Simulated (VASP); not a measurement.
# Ba2CuWO6 (I4/m) in VASP: single point with r2SCAN

Aim: the single point of Ba2CuWO6 with r2SCAN.

Everything below comes from runs of VASP 6.6.1. Logs are shortened: lines on timing, memory, paths and dates and some standing lists are left out, and cuts for length are marked.

### Step 1. The cell of the first run

The structure is tetragonal, space group I4/m (No. 87). The conventional cell has a = 5.632 Å, b = 5.632 Å, c = 8.742 Å, α = 90.00°, β = 90.00°, γ = 90.00°. Ba (site symmetry -4) has 12 O at 2.83 to 3.05 Å and 4 Cu at 3.56 Å and 4 W at 3.56 Å within 3.7 Å. Within 2.7 Å of Cu (site symmetry 4/m) lie 6 O at 2.04 to 2.45 Å. W (site symmetry 4/m) has 6 O at 1.92 to 1.96 Å within 2.6 Å. Within 2.6 Å of O (site symmetry m) lie 1 W at 1.96 Å and 1 Cu at 2.04 Å. O (site symmetry 4) has 1 W at 1.92 Å and 1 Cu at 2.45 Å within 2.6 Å.

### Step 2. Single point, r2SCAN

POSCAR

```
Ba2CuWO6
1.0
    0.0000000000      5.6322000000      0.0000000000
    5.6322000000      0.0000000000      0.0000000000
    2.8161000000      2.8161000000     -4.3709220000
Ba Cu W O
2 1 1 6
Direct
    0.7500000000      0.2500000000      0.5000000000
    0.2500000000      0.7500000000      0.5000000000
    0.0000000000      0.0000000000      0.0000000000
    0.5000000000      0.5000000000      0.0000000000
    0.2380000000      0.2720000000      0.0000000000
    0.2720000000      0.7620000000      0.0000000000
    0.7620000000      0.7280000000      0.0000000000
    0.7280000000      0.2380000000      0.0000000000
    0.2800000000      0.2800000000      0.4400000000
    0.7200000000      0.7200000000      0.5600000000
```

INCAR.step1

```
SYSTEM = Ba2CuWO6
  PREC = Accurate
  ENCUT = 520
  ISMEAR = 1
  SIGMA = 0.0664
  LREAL = .FALSE.
  LASPH = .TRUE.
  NELM = 60
  NBANDS = 52
  NELECT = 79.0
  GGA = PE
  ALGO = Normal
  EDIFF = 1E-4
  LWAVE = .TRUE.
  LCHARG = .FALSE.
```

INCAR.step2

```
SYSTEM = Ba2CuWO6
  PREC = Accurate
  ENCUT = 520
  EDIFF = 1E-6
  ISMEAR = 1
  SIGMA = 0.0664
  LREAL = .FALSE.
  LASPH = .TRUE.
  NELM = 60
  ALGO = Normal
  ISIF = 2
  LWAVE = .FALSE.
  LCHARG = .FALSE.
  METAGGA = R2SCAN
  LMIXTAU = .TRUE.
  NBANDS = 52
  NELECT = 79.0
  ISTART = 1
```

KPOINTS

```
regular mesh
0
G
  6 6 6
  0 0 0
```

Potentials or basis: VASP PAW PBE potentials, release 64 (Ba_sv, Cu, W_sv, O).

The run is started by

```
$ cat potpaw_PBE.64/Ba_sv/POTCAR potpaw_PBE.64/Cu/POTCAR potpaw_PBE.64/W_sv/POTCAR potpaw_PBE.64/O/POTCAR > POTCAR
$ cp INCAR.step1 INCAR
$ mpirun -np 1 vasp_std > vasp.out
$ cp INCAR.step2 INCAR
$ mpirun -np 1 vasp_std > vasp.out
```

OUTCAR:

```text
SYSTEM = Ba2CuWO6
   PREC = Accurate
   ENCUT = 520
   EDIFF = 1E-6
   ISMEAR = 1
   LREAL = .FALSE.
   LASPH = .TRUE.
   NELM = 60
   ISIF = 2
   METAGGA = R2SCAN
   NELECT = 79.0
   ISTART = 1

 ion  position               nearest neighbor table
   1  0.750  0.250  0.500-   9 2.83   9 2.83  10 2.83  10 2.83   7 2.87   5 2.87   6 2.87   8 2.87
                             8 3.05   7 3.05   6 3.05   5 3.05   3 3.56   4 3.56   3 3.56   4 3.56
   2  0.250  0.750  0.500-   9 2.83   9 2.83  10 2.83  10 2.83   5 2.87   6 2.87   8 2.87   7 2.87
                             5 3.05   7 3.05   6 3.05   8 3.05   3 3.56   4 3.56   3 3.56   4 3.56
   3  0.000  0.000  0.000-   5 2.04   6 2.04   7 2.04   8 2.04   1 3.56   2 3.56   1 3.56   2 3.56
                             1 3.56   2 3.56   1 3.56   2 3.56
   4  0.500  0.500  0.000-   9 1.92  10 1.92   7 1.96   8 1.96   5 1.96   6 1.96   2 3.56   1 3.56
                             2 3.56   1 3.56   1 3.56   2 3.56   1 3.56   2 3.56
   5  0.238  0.272  0.000-   4 1.96   3 2.04   2 2.87   1 2.87   1 3.05   2 3.05
   6  0.272  0.762  0.000-   4 1.96   3 2.04   2 2.87   1 2.87   2 3.05   1 3.05
   7  0.762  0.728  0.000-   4 1.96   3 2.04   1 2.87   2 2.87   1 3.05   2 3.05
   8  0.728  0.238  0.000-   4 1.96   3 2.04   2 2.87   1 2.87   2 3.05   1 3.05
   9  0.280  0.280  0.440-   4 1.92   2 2.83   1 2.83   2 2.83   1 2.83
  10  0.720  0.720  0.560-   4 1.92   1 2.83   1 2.83   2 2.83   2 2.83

  LATTYP: Found a body centered tetragonal cell.
 ALAT       =     5.6322000000
 C/A-ratio  =     1.5521188878

  Lattice vectors:

 A1 = (  -2.8161000000,   2.8161000000,   4.3709220000)
 A2 = (   2.8161000000,  -2.8161000000,   4.3709220000)
 A3 = (   2.8161000000,   2.8161000000,  -4.3709220000)

Analysis of symmetry for initial positions (statically):
=====================================================================
 Subroutine PRICEL returns:
 Original cell was already a primitive cell.

 Routine SETGRP: Setting up the symmetry group for a
 body centered tetragonal supercell.

 Subroutine GETGRP returns: Found  8 space group operations
 (whereof  8 operations were pure point group operations)
 out of a pool of 16 trial point group operations.

The static configuration has the point symmetry C_4h.

Analysis of symmetry for dynamics (positions and initial velocities):
=====================================================================
 Subroutine PRICEL returns:
 Original cell was already a primitive cell.

 Routine SETGRP: Setting up the symmetry group for a
 body centered tetragonal supercell.

 Subroutine GETGRP returns: Found  8 space group operations
 (whereof  8 operations were pure point group operations)
 out of a pool of 16 trial point group operations.

The dynamic configuration has the point symmetry C_4h.

 Subroutine INISYM returns: Found  8 space group operations
 (whereof  8 operations are pure point group operations),
 and found     1 'primitive' translations

----------------------------------------------------------------------------------------

                                     Primitive cell

  volume of cell :     138.6530

  direct lattice vectors                    reciprocal lattice vectors
     0.000000000  5.632200000  0.000000000     0.000000000  0.177550513  0.114392341
     5.632200000  0.000000000  0.000000000     0.177550513  0.000000000  0.114392341
     2.816100000  2.816100000 -4.370922000     0.000000000  0.000000000 -0.228784682

  length of vectors
     5.632200000  5.632200000  5.913188442     0.211210304  0.211210304  0.228784682

  position of ions in fractional coordinates (direct lattice)
     0.750000000  0.250000000  0.500000000
     0.250000000  0.750000000  0.500000000
     0.000000000  0.000000000  0.000000000
     0.500000000  0.500000000  0.000000000
     0.238000000  0.272000000  0.000000000
     0.272000000  0.762000000  0.000000000
     0.762000000  0.728000000  0.000000000
     0.728000000  0.238000000  0.000000000
     0.280000000  0.280000000  0.440000000
     0.720000000  0.720000000  0.560000000

  ion indices of the primitive-cell ions
   primitive index   ion index
                 1           1
                 2           2
                 3           3
                 4           4
                 5           5
                 6           6
                 7           7
                 8           8
                 9           9
                10          10

----------------------------------------------------------------------------------------

 KPOINTS: regular mesh

Automatic generation of k-mesh.
 Grid dimensions read from file:
 generate k-points for:    6    6    6

 Generating k-lattice:

  Cartesian coordinates                     Fractional coordinates (reciprocal lattice)
     0.000000000  0.029591752  0.019065390     0.166666667  0.000000000 -0.000000000
     0.029591752  0.000000000  0.019065390     0.000000000  0.166666667 -0.000000000
     0.000000000  0.000000000 -0.038130780     0.000000000  0.000000000  0.166666667

  Length of vectors
     0.035201717  0.035201717  0.038130780

  Shift w.r.t. Gamma in fractional coordinates (k-lattice)
     0.000000000  0.000000000  0.000000000

 Subroutine IBZKPT returns following result:
 ===========================================

 Found     36 irreducible k-points:

 Following reciprocal coordinates:
            Coordinates               Weight
  0.000000  0.000000  0.000000      1.000000
  0.166667  0.000000  0.000000      8.000000
  0.333333  0.000000  0.000000      8.000000
  0.500000  0.000000  0.000000      4.000000
  0.166667  0.166667  0.000000      8.000000
  0.333333  0.166667  0.000000      8.000000
[... 16 lines left out ...]
  0.333333  0.333333  0.166667      8.000000
  0.500000  0.333333  0.166667      8.000000
 [... further k-points ...]
   k-points           NKPTS =     36   k-points in BZ     NKDIM =     36   number of bands    NBANDS=     52
   number of dos      NEDOS =    301   number of ions     NIONS =     10
   total plane-waves  NPLWV =  84672
   dimension x,y,z NGX =    42 NGY =   42 NGZ =   48
   dimension x,y,z NGXF=    84 NGYF=   84 NGZF=   96
   ions per type =               2   1   1   6
   NGX,Y,Z   is equivalent  to a cutoff of  12.40, 12.40, 13.49 a.u.
   NGXF,Y,Z  is equivalent  to a cutoff of  24.79, 24.79, 26.99 a.u.
 SYSTEM =  Ba2CuWO6
   PREC   = accura    normal or accurate (medium, high low for compatibility)
   ISTART =      1    job   : 0-new  1-cont  2-samecut
   ICHARG =      0    charge: 1-file 2-atom 10-const
   ISPIN  =      1    spin polarized calculation?
   LNONCOLLINEAR =      F non collinear calculations
   LSORBIT =      F    spin-orbit coupling
   LASPH  =      T    aspherical Exc in radial PAW
   ENCUT  =  520.0 eV  38.22 Ry    6.18 a.u.  10.47 10.47 10.99*2*pi/ulx,y,z
   NELM   =     60;   NELMIN=  2; NELMDL=  0     # of ELM steps
   EDIFF  = 0.1E-05   stopping-criterion for ELM
   LREAL  =      F    real-space projection
   EDIFFG = 0.1E-04   stopping-criterion for IOM
   NSW    =      0    number of steps for IOM
   IBRION =     -1    ionic relax: 0-MD 1-quasi-New 2-CG
   NFREE  =      0    steps in history (QN), initial steepest desc. (CG)
   ISIF   =      2    stress and relaxation
   ISYM   =      2    0-nonsym 1-usesym 2-fastsym
   POTIM  = 0.5000    time-step for ionic-motion
   TEBEG  =    0.0;   TEEND  =   0.0 temperature during run
   PSTRESS=    0.0 pullay stress
   NELECT =      79.0000    total number of electrons
   NUPDOWN=      -1.0000    fix difference up-down
   EMIN   =  10.00;   EMAX   =-10.00  energy-range for DOS
   EFERMI =   0.00;   METHOD = LEGACY
   ISMEAR =     1;   SIGMA  =   0.07  broadening in eV -4-tet -1-fermi 0-gaus
   EFERMI_NEDOS =   21; number of points for ismear=-14 and -15
   IALGO  =     38    algorithm
   IMIX   =      4    mixing-type and parameters
     AMIX     =   0.40;   BMIX     =  1.00
     AMIX_MAG =   1.60;   BMIX_MAG =  1.00
  volume/ion in A,a.u.               =      13.87        93.57
  Fermi-wavevector in a.u.,A,eV,Ry     =   1.357190  2.564718 25.061468  1.841966
  Thomas-Fermi vector in A             =   2.484130
   LORBIT       =      0    0 simple, 1 ext, 2 COOP (PROOUT), +10 PAW based schemes
   METAGGA = R2SCAN    functional components
   LHFCALC =     F    Hartree Fock is set to
   AEXX    =    0.0000 exact exchange contribution
   IVDW    =     0    specifies the selected vdW correction
   LEPSILON=     F    determine dielectric tensor
   LRPA    =     F    only Hartree local field effects (RPA)
 non-spin polarized calculation
 Methfessel and Paxton  Order N= 1 SIGMA  =   0.07
  energy-cutoff  :      520.00
  volume of cell :      138.65
 maximum number of plane-waves:      3760
 NGX is ok and might be reduce to    42
   NGX = 21   NGY = 21   NGZ = 21

 number of electron      78.9999993 magnetization

 Free energy of the ion-electron system (eV)
  ---------------------------------------------------
  ext. energy  EPLUGINS =         0.00000000
  ---------------------------------------------------
  free energy    TOTEN  =      -180.16939677 eV

  energy without entropy =     -180.16739528  energy(sigma->0) =     -180.16872960

 E-fermi :   1.8786     XC(G=0): -11.3863

 val. band max:        1.8764452067   @ k =   0.1667   0.1667   0.0000
 cond. band min:       1.8789500217   @ k =  -0.3333   0.1667  -0.0000
 fundamental gap:      0.0025048150
 Fermi energy:         1.8786012016

 k-point     1 :       0.0000    0.0000    0.0000
  band No.  band energies     occupation
      1     -74.2919      2.00000
      2     -37.7788      2.00000
      3     -37.7788      2.00000
      4     -37.7271      2.00000
      5     -22.3221      2.00000
      6     -22.0895      2.00000
[... 43 lines left out ...]
     50      10.0012      0.00000
     51      11.4033      0.00000

 k-point     2 :       0.1667    0.0000    0.0000
  band No.  band energies     occupation
      1     -74.2919      2.00000
      2     -37.7789      2.00000
      3     -37.7788      2.00000
      4     -37.7271      2.00000
      5     -22.3013      2.00000
      6     -22.1008      2.00000
[... 43 lines left out ...]
     50      10.2643      0.00000
     51      11.3035      0.00000

 k-point     3 :       0.3333    0.0000    0.0000
  band No.  band energies     occupation
      1     -74.2919      2.00000
      2     -37.7790      2.00000
      3     -37.7788      2.00000
      4     -37.7271      2.00000
      5     -22.2490      2.00000
      6     -22.1342      2.00000
[... 43 lines left out ...]
     50      10.9288      0.00000
     51      11.2733      0.00000
[... 1027 lines left out ...]
 k-point    23 :       0.3333    0.3333    0.1667
  band No.  band energies     occupation
      1     -74.2919      2.00000
      2     -37.7790      2.00000
      3     -37.7789      2.00000
      4     -37.7271      2.00000
      5     -22.2166      2.00000
      6     -22.1498      2.00000
[... 43 lines left out ...]
     50      11.4472      0.00000
     51      11.6482      0.00000

 k-point    24 :       0.5000    0.3333    0.1667
  band No.  band energies     occupation
      1     -74.2919      2.00000
      2     -37.7790      2.00000
      3     -37.7790      2.00000
      4     -37.7271      2.00000
      5     -22.1801      2.00000
      6     -22.1787      2.00000
[... 43 lines left out ...]
     50      11.7136      0.00000
     51      11.8569      0.00000

 [... further k-points ...]

 [bands above 51 left out]

------------------------ aborting loop because EDIFF is reached ----------------------------------------

  FORCE on cell =-STRESS in cart. coord.  units (eV):
  Direction    XX          YY          ZZ          XY          YZ          ZX
  --------------------------------------------------------------------------------------
  -------------------------------------------------------------------------------------
  Total      -20.8834921    -20.8834921    -18.4989839      0.0000156      0.0000000      0.0000000
  in kB     -241.3151072   -241.3151072   -213.7613896      0.0001805      0.0000000      0.0000000
  external PRESSURE =    -232.1305347 kB  Pullay stress =       0.0000000 kB

 VOLUME and BASIS-vectors are now :
 -----------------------------------------------------------------------------
  energy-cutoff  :      520.00
  volume of cell :      138.65
      direct lattice vectors                 reciprocal lattice vectors
     0.000000000  5.632200000  0.000000000     0.000000000  0.177550513  0.114392341
     5.632200000  0.000000000  0.000000000     0.177550513  0.000000000  0.114392341
     2.816100000  2.816100000 -4.370922000     0.000000000  0.000000000 -0.228784682

 POSITION                                       TOTAL-FORCE (eV/Angst)
 -----------------------------------------------------------------------------------
      2.81610      5.63220     -2.18546        -0.000000      0.000000      0.000000
      5.63220      2.81610     -2.18546        -0.000000      0.000000      0.000000
      0.00000      0.00000      0.00000        -0.000000     -0.000000      0.000000
      2.81610      2.81610      0.00000        -0.000000      0.000000      0.000000
      1.53196      1.34046      0.00000        -0.431012     -0.165232     -0.000000
      4.29174      1.53196      0.00000         0.165232     -0.431012      0.000000
      4.10024      4.29174      0.00000         0.431012      0.165232     -0.000000
      1.34046      4.10024      0.00000        -0.165232      0.431012     -0.000000
      2.81610      2.81610     -1.92321         0.000000      0.000000      0.228902
      5.63220      5.63220     -2.44772        -0.000000     -0.000000     -0.228902
 -----------------------------------------------------------------------------------
    total drift:                               -0.000000      0.000000      0.000000

  FREE ENERGIE OF THE ION-ELECTRON SYSTEM (eV)
  ---------------------------------------------------
  free  energy   TOTEN  =      -180.1693967667 eV

  energy  without entropy=     -180.1673952799  energy(sigma->0) =     -180.16872960
```

Wall time 12 min (1 thread of Intel Xeon 6975P-C (Granite Rapids), shared host); peak memory 0.47 GiB.

Results:

- Free energy: -180.1694 eV
- Largest force: 0.462 eV/Å

Forces on the atoms (eV/Å):
```
Ba   0.000  0.000  0.000
Ba   0.000  0.000  0.000
Cu   0.000  0.000  0.000
W    0.000  0.000  0.000
O   -0.431 -0.165  0.000
O    0.165 -0.431  0.000
O    0.431  0.165  0.000
O   -0.165  0.431  0.000
O    0.000  0.000  0.229
O    0.000  0.000 -0.229
```

Caveat: the cell carries a net charge on a neutralising background, which shifts energy and pressure; the cell is charged against a uniform background, so pressure and absolute levels hang on convention; the PAW data sets were made with another functional, which shifts forces and pressure a little; spin-orbit coupling is left out, which moves the levels of the heavy elements; an odd number of electrons without spin polarisation forces a metal; a magnetic or distorted state may lie lower; semilocal functionals often make such compounds metallic where correlation or magnetic order opens a gap, which also shifts bond lengths.
